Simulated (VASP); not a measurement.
# Ga: molecular dynamics with a thermostat

Ga, Cmce (no. 64), 12 atoms in the cell. PBE, molecular dynamics; PAW potentials Ga (PBE set).

Ensemble: NVT; Temperature set (K): 600.

## Input

INCAR:
```
SYSTEM = Ga
GGA = PE
PREC = Normal
ENCUT = 200
EDIFF = 1E-5
NELMIN = 4
NELM = 60
ALGO = Fast
LREAL = Auto
LASPH = .TRUE.
ISMEAR = -1
SIGMA = 0.05
ISYM = 0
LWAVE = .FALSE.
LCHARG = .FALSE.
IBRION = 0
NSW = 80
POTIM = 3.0
TEBEG = 600
TEEND = 600
ISIF = 2
MDALGO = 1
ANDERSEN_PROB = 0.05
RANDOM_SEED = 269984 0 0
KPAR = 2
```

KPOINTS:
```
k-points
0
Gamma
  3 3 1
```

POSCAR:
```
Ga
1.0
    2.2615000000     -3.8305000000      0.0000000000
    2.2615000000      3.8305000000      0.0000000000
    0.0000000000      0.0000000000     13.5720000000
Ga
12
Direct
    0.3451000000      0.6549000000      0.1396666667
    0.3451000000      0.6549000000      0.4730000000
    0.3451000000      0.6549000000      0.8063333333
    0.1549000000      0.8451000000      0.3063333333
    0.1549000000      0.8451000000      0.6396666667
    0.1549000000      0.8451000000      0.9730000000
    0.6549000000      0.3451000000      0.1936666667
    0.6549000000      0.3451000000      0.5270000000
    0.6549000000      0.3451000000      0.8603333333
    0.8451000000      0.1549000000      0.0270000000
    0.8451000000      0.1549000000      0.3603333333
    0.8451000000      0.1549000000      0.6936666667
```

Commands:
```
cat potpaw_PBE.64/Ga/POTCAR > POTCAR
mpirun -np 2 vasp_std > vasp.out
```

## Result

- Mean temperature (K): 456
- Rise of the mean potential energy above the start (meV/atom): 40.9
- Electronic steps per ionic step after the first: 4.0

Course of the run:

| Time (fs) | Temperature (K) | Potential energy less the first (meV/atom) |
|---|---|---|
| 3 | 603 | 0.0 |
| 21 | 369 | 10.1 |
| 39 | 285 | 22.3 |
| 57 | 386 | 29.7 |
| 75 | 617 | 30.0 |
| 93 | 459 | 39.4 |
| 111 | 461 | 45.7 |
| 132 | 399 | 43.1 |
| 150 | 361 | 48.1 |
| 168 | 426 | 55.7 |
| 186 | 419 | 57.9 |
| 204 | 592 | 52.0 |
| 222 | 645 | 58.1 |
| 240 | 468 | 82.0 |

REPORT:
```
MDALGO =   1
         ANDERSEN_PROB =  0.05000000
               SCALING =       0
                 CNEXP =     9.000   14.000
           RANDOM_SEED =            269984                0                0

   original number of atomic DOF:         33
   number of independent constraints:      0
   number of active DOF:                  33

========================================
         MD step No.       1
========================================

  Atomic velocities initialized by STEP_tb

  >Energies
                    E_tot             E_pot             E_kin               EPS                ES
   e_b>   -0.34101196E+02   -0.34959107E+02    0.85791065E+00    0.00000000E+00    0.00000000E+00

  >Temperature
               T_sim     T_inst
   tmprt>    600.000    603.368

  >Thermostat, num. of collisions:                0

           RANDOM_SEED =            269984              150                0

[... steps left out ...]

========================================
         MD step No.      80
========================================

  >Energies
                    E_tot             E_pot             E_kin               EPS                ES
   e_b>   -0.33309722E+02   -0.33974770E+02    0.66504841E+00    0.00000000E+00    0.00000000E+00

  >Temperature
               T_sim     T_inst
   tmprt>    600.000    467.728

  >Thermostat, num. of collisions:                0

           RANDOM_SEED =            269984             7260                0
```

OSZICAR:
```
N       E                     dE             d eps       ncg     rms          rms(c)
DAV:   1     0.521561633842E+02    0.52156E+02   -0.70689E+03   250   0.530E+02
DAV:   2    -0.310942343164E+02   -0.83250E+02   -0.81078E+02   311   0.110E+02
DAV:   3    -0.352223928645E+02   -0.41282E+01   -0.40224E+01   324   0.250E+01
DAV:   4    -0.353061377954E+02   -0.83745E-01   -0.81450E-01   299   0.273E+00
DAV:   5    -0.353071921284E+02   -0.10543E-02   -0.10444E-02   316   0.236E-01    0.840E+00
RMM:   6    -0.350918283642E+02    0.21536E+00   -0.31031E-02   250   0.131E+00    0.493E+00
RMM:   7    -0.349582700703E+02    0.13356E+00   -0.78024E-02   250   0.197E+00    0.342E-01
RMM:   8    -0.349589560791E+02   -0.68601E-03   -0.51912E-03   250   0.356E-01    0.546E-02
RMM:   9    -0.349590907410E+02   -0.13466E-03   -0.86388E-04   258   0.981E-02    0.149E-02
RMM:  10    -0.349591027213E+02   -0.11980E-04   -0.99125E-05   234   0.364E-02    0.805E-03
RMM:  11    -0.349591067711E+02   -0.40499E-05   -0.22182E-05   170   0.161E-02
      1 T=   603. E= -.34101196E+02 F= -.34959107E+02 E0= -.34941200E+02  EK= 0.85791E+00 SP= 0.00E+00 SK= 0.00E+00
[... left out ...]
     77 T=   573. E= -.33310427E+02 F= -.34125494E+02 E0= -.34112377E+02  EK= 0.81507E+00 SP= 0.00E+00 SK= 0.00E+00
     79 T=   501. E= -.33309970E+02 F= -.34022064E+02 E0= -.34008126E+02  EK= 0.71209E+00 SP= 0.00E+00 SK= 0.00E+00
[... last step whole ...]
       N       E                     dE             d eps       ncg     rms          rms(c)
DAV:   1    -0.339747549935E+02    0.47310E-01   -0.63491E-03   291   0.750E-01    0.417E-03
RMM:   2    -0.339747690981E+02   -0.14105E-04   -0.14763E-04   250   0.448E-02    0.390E-03
RMM:   3    -0.339747704161E+02   -0.13180E-05   -0.16529E-05   161   0.140E-02    0.309E-03
RMM:   4    -0.339747701890E+02    0.22706E-06   -0.20935E-06    86   0.483E-03
     80 T=   468. E= -.33309722E+02 F= -.33974770E+02 E0= -.33960378E+02  EK= 0.66505E+00 SP= 0.00E+00 SK= 0.00E+00
```

Limits: 240 fs of 12 atoms are too short for converged averages; the cell is only 3.9 Å across, so each atom moves in step with near copies of itself.

VASP 6.6.1 took 448 s on 2 cores (Intel Xeon Platinum 8488C (Sapphire Rapids)), a shared host.
